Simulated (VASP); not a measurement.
# HfRu (Pm-3m) in VASP: single point with r2SCAN

Aim: the single point of HfRu with r2SCAN.

All numbers are computed with VASP 6.6.1; they aren't measurements. Logs are shortened: lines on timing, memory, paths and dates and some standing lists are left out, and cuts for length are marked.

## Step 1: The cell of the first run

The structure is cubic, space group Pm-3m (No. 221). The conventional cell has a = 3.230 Å, b = 3.230 Å, c = 3.230 Å, α = 90.00°, β = 90.00°, γ = 90.00°. Hf (site symmetry m-3m) has 8 Ru at 2.80 Å and 6 Hf at 3.23 Å within 3.7 Å. Within 3.7 Å of Ru (site symmetry m-3m) lie 8 Hf at 2.80 Å and 6 Ru at 3.23 Å.

## Step 2: Single point, r2SCAN

Contents of POSCAR:

```
HfRu
1.0
    3.2300307668      0.0000000000      0.0000000000
    0.0000000000      3.2300307668      0.0000000000
    0.0000000000      0.0000000000      3.2300307668
Hf Ru
1 1
Direct
    0.0000000000      0.0000000000      0.0000000000
    0.5000000000      0.5000000000      0.5000000000
```

Contents of INCAR.step1:

```
ALGO     = Normal         # electronic algorithm
EDIFF    = 1E-4           # SCF threshold, eV
ENCUT    = 520            # plane-wave cutoff, eV
GGA      = PE             # functional
ISMEAR   = 0              # smearing method
LASPH    = T              # aspherical terms in the spheres
LCHARG   = F              # write CHGCAR
LREAL    = F              # projectors in reciprocal space
LWAVE    = T              # write WAVECAR
NBANDS   = 19             # bands
NELM     = 100            # most SCF steps
PREC     = Accurate       # precision mode
SIGMA    = 0.1            # smearing width, eV
```

Contents of INCAR.step2:

```
ALGO     = Normal         # electronic algorithm
EDIFF    = 1E-6           # SCF threshold, eV
ENCUT    = 520            # plane-wave cutoff, eV
ISIF     = 2              # what is computed and relaxed
ISMEAR   = 0              # smearing method
ISTART   = 1            
LASPH    = T              # aspherical terms in the spheres
LCHARG   = T              # write CHGCAR
LELF     = T              # ELF
LMIXTAU  = T            
LREAL    = F              # projectors in reciprocal space
LVHAR    = T            
LWAVE    = F              # write WAVECAR
METAGGA  = R2SCAN         # meta-GGA
NBANDS   = 19             # bands
NELM     = 100            # most SCF steps
PREC     = Accurate       # precision mode
SIGMA    = 0.1            # smearing width, eV
```

Contents of KPOINTS:

```
k-points
0
Gamma
  18 18 18
```

Potentials or basis: VASP PAW PBE potentials, release 64 (Hf_pv, Ru_pv).

Run with:

```bash
cat potpaw_PBE.64/Hf_pv/POTCAR potpaw_PBE.64/Ru_pv/POTCAR > POTCAR
cp INCAR.step1 INCAR
mpirun -np 1 vasp_std > vasp.out
cp INCAR.step2 INCAR
mpirun -np 1 vasp_std > vasp.out
```

OUTCAR:

```text
EDIFF = 1E-6
   ENCUT = 520
   ISIF = 2
   ISMEAR = 0
   ISTART = 1
   LASPH = T
   LREAL = F
   METAGGA = R2SCAN
   NELM = 100
   PREC = Accurate

 ion  position               nearest neighbor table
   1  0.000  0.000  0.000-   2 2.80   2 2.80   2 2.80   2 2.80   2 2.80   2 2.80   2 2.80   2 2.80

   2  0.500  0.500  0.500-   1 2.80   1 2.80   1 2.80   1 2.80   1 2.80   1 2.80   1 2.80   1 2.80

  LATTYP: Found a simple cubic cell.
 ALAT       =     3.2300307668

  Lattice vectors:

 A1 = (   3.2300307668,   0.0000000000,   0.0000000000)
 A2 = (   0.0000000000,   3.2300307668,   0.0000000000)
 A3 = (   0.0000000000,   0.0000000000,   3.2300307668)

Analysis of symmetry for initial positions (statically):
=====================================================================
 Subroutine PRICEL returns:
 Original cell was already a primitive cell.

 Routine SETGRP: Setting up the symmetry group for a
 simple cubic supercell.

 Subroutine GETGRP returns: Found 48 space group operations
 (whereof 48 operations were pure point group operations)
 out of a pool of 48 trial point group operations.

The static configuration has the point symmetry O_h .

Analysis of symmetry for dynamics (positions and initial velocities):
=====================================================================
 Subroutine PRICEL returns:
 Original cell was already a primitive cell.

 Routine SETGRP: Setting up the symmetry group for a
 simple cubic supercell.

 Subroutine GETGRP returns: Found 48 space group operations
 (whereof 48 operations were pure point group operations)
 out of a pool of 48 trial point group operations.

The dynamic configuration has the point symmetry O_h .

 Subroutine INISYM returns: Found 48 space group operations
 (whereof 48 operations are pure point group operations),
 and found     1 'primitive' translations

----------------------------------------------------------------------------------------

                                     Primitive cell

  volume of cell :      33.6992

  direct lattice vectors                    reciprocal lattice vectors
     3.230030767  0.000000000  0.000000000     0.309594574  0.000000000  0.000000000
     0.000000000  3.230030767  0.000000000     0.000000000  0.309594574  0.000000000
     0.000000000  0.000000000  3.230030767     0.000000000  0.000000000  0.309594574

  length of vectors
     3.230030767  3.230030767  3.230030767     0.309594574  0.309594574  0.309594574

  position of ions in fractional coordinates (direct lattice)
     0.000000000  0.000000000  0.000000000
     0.500000000  0.500000000  0.500000000

  ion indices of the primitive-cell ions
   primitive index   ion index
                 1           1
                 2           2

----------------------------------------------------------------------------------------

 KPOINTS: k-points

Automatic generation of k-mesh.
 Grid dimensions read from file:
 generate k-points for:   18   18   18

 Generating k-lattice:

  Cartesian coordinates                     Fractional coordinates (reciprocal lattice)
     0.017199699  0.000000000  0.000000000     0.055555556  0.000000000  0.000000000
     0.000000000  0.017199699  0.000000000     0.000000000  0.055555556  0.000000000
     0.000000000  0.000000000  0.017199699     0.000000000  0.000000000  0.055555556

  Length of vectors
     0.017199699  0.017199699  0.017199699

  Shift w.r.t. Gamma in fractional coordinates (k-lattice)
     0.000000000  0.000000000  0.000000000

 Subroutine IBZKPT returns following result:
 ===========================================

 Found    220 irreducible k-points:

 Following reciprocal coordinates:
            Coordinates               Weight
  0.000000  0.000000  0.000000      1.000000
  0.055556  0.000000  0.000000      6.000000
  0.111111  0.000000  0.000000      6.000000
  0.166667  0.000000  0.000000      6.000000
  0.222222  0.000000  0.000000      6.000000
  0.277778  0.000000  0.000000      6.000000
[... 16 lines left out ...]
  0.277778  0.111111  0.000000     24.000000
  0.333333  0.111111  0.000000     24.000000
 [... further k-points ...]
   k-points           NKPTS =    220   k-points in BZ     NKDIM =    220   number of bands    NBANDS=     19
   number of dos      NEDOS =    301   number of ions     NIONS =      2
   total plane-waves  NPLWV =  13824
   dimension x,y,z NGX =    24 NGY =   24 NGZ =   24
   dimension x,y,z NGXF=    48 NGYF=   48 NGZF=   48
   ions per type =               1   1
   NGX,Y,Z   is equivalent  to a cutoff of  12.35, 12.35, 12.35 a.u.
   NGXF,Y,Z  is equivalent  to a cutoff of  24.71, 24.71, 24.71 a.u.
 SYSTEM =  unknown system
   PREC   = accura    normal or accurate (medium, high low for compatibility)
   ISTART =      1    job   : 0-new  1-cont  2-samecut
   ICHARG =      0    charge: 1-file 2-atom 10-const
   ISPIN  =      1    spin polarized calculation?
   LNONCOLLINEAR =      F non collinear calculations
   LSORBIT =      F    spin-orbit coupling
   LASPH  =      T    aspherical Exc in radial PAW
   ENCUT  =  520.0 eV  38.22 Ry    6.18 a.u.   6.01  6.01  6.01*2*pi/ulx,y,z
   NELM   =    100;   NELMIN=  2; NELMDL=  0     # of ELM steps
   EDIFF  = 0.1E-05   stopping-criterion for ELM
   LREAL  =      F    real-space projection
   EDIFFG = 0.1E-04   stopping-criterion for IOM
   NSW    =      0    number of steps for IOM
   IBRION =     -1    ionic relax: 0-MD 1-quasi-New 2-CG
   NFREE  =      0    steps in history (QN), initial steepest desc. (CG)
   ISIF   =      2    stress and relaxation
   ISYM   =      2    0-nonsym 1-usesym 2-fastsym
   POTIM  = 0.5000    time-step for ionic-motion
   TEBEG  =    0.0;   TEEND  =   0.0 temperature during run
   PSTRESS=    0.0 pullay stress
   NELECT =      24.0000    total number of electrons
   NUPDOWN=      -1.0000    fix difference up-down
   EMIN   =  10.00;   EMAX   =-10.00  energy-range for DOS
   EFERMI =   0.00;   METHOD = LEGACY
   ISMEAR =     0;   SIGMA  =   0.10  broadening in eV -4-tet -1-fermi 0-gaus
   EFERMI_NEDOS =   21; number of points for ismear=-14 and -15
   IALGO  =     38    algorithm
   IMIX   =      4    mixing-type and parameters
     AMIX     =   0.40;   BMIX     =  1.00
     AMIX_MAG =   1.60;   BMIX_MAG =  1.00
  volume/ion in A,a.u.               =      16.85       113.71
  Fermi-wavevector in a.u.,A,eV,Ry     =   1.461970  2.762723 29.080514  2.137358
  Thomas-Fermi vector in A             =   2.578239
   LORBIT       =      0    0 simple, 1 ext, 2 COOP (PROOUT), +10 PAW based schemes
   METAGGA = R2SCAN    functional components
   LHFCALC =     F    Hartree Fock is set to
   AEXX    =    0.0000 exact exchange contribution
   IVDW    =     0    specifies the selected vdW correction
   LEPSILON=     F    determine dielectric tensor
   LRPA    =     F    only Hartree local field effects (RPA)
 non-spin polarized calculation
 Gauss-broadening in eV      SIGMA  =   0.10
  energy-cutoff  :      520.00
  volume of cell :       33.70
 maximum number of plane-waves:       931
   NGX = 13   NGY = 13   NGZ = 13

 number of electron      24.0000011 magnetization

 Free energy of the ion-electron system (eV)
  ---------------------------------------------------
  ext. energy  EPLUGINS =         0.00000000
  ---------------------------------------------------
  free energy    TOTEN  =       -72.38384430 eV

  energy without entropy =      -72.38230084  energy(sigma->0) =      -72.38307257

 E-fermi :   8.5331     XC(G=0): -13.8078

 val. band max:        8.5276104192   @ k =   0.4444   0.1111   0.0556
 cond. band min:       8.5563387742   @ k =   0.5000   0.4444   0.1667
 fundamental gap:      0.0287283550
 Fermi energy:         8.5330560590

 k-point     1 :       0.0000    0.0000    0.0000
  band No.  band energies     occupation
      1     -35.5100      2.00000
      2     -35.5100      2.00000
      3     -35.5100      2.00000
      4     -23.1647      2.00000
      5     -23.1647      2.00000
      6     -23.1647      2.00000
[... 11 lines left out ...]
     18      17.2885      0.00000
     19      17.2885      0.00000

 k-point     2 :       0.0556    0.0000    0.0000
  band No.  band energies     occupation
      1     -35.5127      2.00000
      2     -35.5096      2.00000
      3     -35.5096      2.00000
      4     -23.1775      2.00000
      5     -23.1644      2.00000
      6     -23.1644      2.00000
[... 11 lines left out ...]
     18      17.0742      0.00000
     19      17.6922      0.00000

 k-point     3 :       0.1111    0.0000    0.0000
  band No.  band energies     occupation
      1     -35.5206      2.00000
      2     -35.5084      2.00000
      3     -35.5084      2.00000
      4     -23.2145      2.00000
      5     -23.1636      2.00000
      6     -23.1636      2.00000
[... 11 lines left out ...]
     18      16.5199      0.00000
     19      17.7300      0.00000

 k-point     4 :       0.1667    0.0000    0.0000
  band No.  band energies     occupation
      1     -35.5328      2.00000
      2     -35.5066      2.00000
      3     -35.5066      2.00000
      4     -23.2705      2.00000
      5     -23.1623      2.00000
      6     -23.1623      2.00000
[... 11 lines left out ...]
     18      15.8156      0.00000
     19      17.7301      0.00000

 k-point     5 :       0.2222    0.0000    0.0000
  band No.  band energies     occupation
      1     -35.5476      2.00000
      2     -35.5044      2.00000
      3     -35.5044      2.00000
      4     -23.3386      2.00000
      5     -23.1608      2.00000
      6     -23.1608      2.00000
[... 11 lines left out ...]
     18      15.1616      0.00000
     19      17.7301      0.00000
[... 334 lines left out ...]
      2     -35.5174      2.00000
      3     -35.5051      2.00000
      4     -23.2691      2.00000
      5     -23.2071      2.00000
      6     -23.1603      2.00000
[... 11 lines left out ...]
     18      16.6679      0.00000
     19      17.7296      0.00000

 k-point    22 :       0.2222    0.1111    0.0000
  band No.  band energies     occupation
      1     -35.5471      2.00000
      2     -35.5157      2.00000
      3     -35.5030      2.00000
      4     -23.3345      2.00000
      5     -23.2048      2.00000
      6     -23.1582      2.00000
[... 11 lines left out ...]
     18      15.9498      0.00000
     19      17.7300      0.00000

 k-point    23 :       0.2778    0.1111    0.0000
  band No.  band energies     occupation
      1     -35.5631      2.00000
      2     -35.5138      2.00000
      3     -35.5007      2.00000
      4     -23.4038      2.00000
      5     -23.2019      2.00000
      6     -23.1559      2.00000
[... 11 lines left out ...]
     18      15.3562      0.00000
     19      17.7300      0.00000

 k-point    24 :       0.3333    0.1111    0.0000
  band No.  band energies     occupation
      1     -35.5781      2.00000
      2     -35.5120      2.00000
      3     -35.4985      2.00000
      4     -23.4682      2.00000
      5     -23.1991      2.00000
      6     -23.1538      2.00000
[... 11 lines left out ...]
     18      15.0316      0.00000
     19      17.7300      0.00000

 [... further k-points ...]

------------------------ aborting loop because EDIFF is reached ----------------------------------------

  FORCE on cell =-STRESS in cart. coord.  units (eV):
  Direction    XX          YY          ZZ          XY          YZ          ZX
  --------------------------------------------------------------------------------------
  -------------------------------------------------------------------------------------
  Total       -0.2051208     -0.2051208     -0.2051208      0.0000000      0.0000000      0.0000000
  in kB       -9.7521476     -9.7521476     -9.7521476      0.0000000      0.0000000      0.0000000
  external PRESSURE =      -9.7521476 kB  Pullay stress =       0.0000000 kB

 VOLUME and BASIS-vectors are now :
 -----------------------------------------------------------------------------
  energy-cutoff  :      520.00
  volume of cell :       33.70
      direct lattice vectors                 reciprocal lattice vectors
     3.230030767  0.000000000  0.000000000     0.309594574  0.000000000  0.000000000
     0.000000000  3.230030767  0.000000000     0.000000000  0.309594574  0.000000000
     0.000000000  0.000000000  3.230030767     0.000000000  0.000000000  0.309594574

 POSITION                                       TOTAL-FORCE (eV/Angst)
 -----------------------------------------------------------------------------------
      0.00000      0.00000      0.00000         0.000000      0.000000      0.000000
      1.61502      1.61502      1.61502         0.000000      0.000000      0.000000
 -----------------------------------------------------------------------------------
    total drift:                                0.000000      0.000000     -0.000000

  FREE ENERGIE OF THE ION-ELECTRON SYSTEM (eV)
  ---------------------------------------------------
  free  energy   TOTEN  =       -72.3838443035 eV

  energy  without entropy=      -72.3823008370  energy(sigma->0) =      -72.38307257
```

Wall time 3.6 min (1 thread of Intel Xeon Platinum 8488C (Sapphire Rapids), shared host); peak memory 0.26 GiB.

What came out:

```yaml
Free_energy: -72.3838 eV
Pressure: -1.0 GPa
Band_gap_on_the_k_mesh: zero (bands 12 and 13 overlap by 1.73 eV)
```

Caveat: the PAW data sets were made with another functional, which shifts forces and pressure a little; spin-orbit coupling is left out, which moves the levels of the heavy elements.

The gap in the log of VASP goes by the Fermi energy; the results here count the filled bands.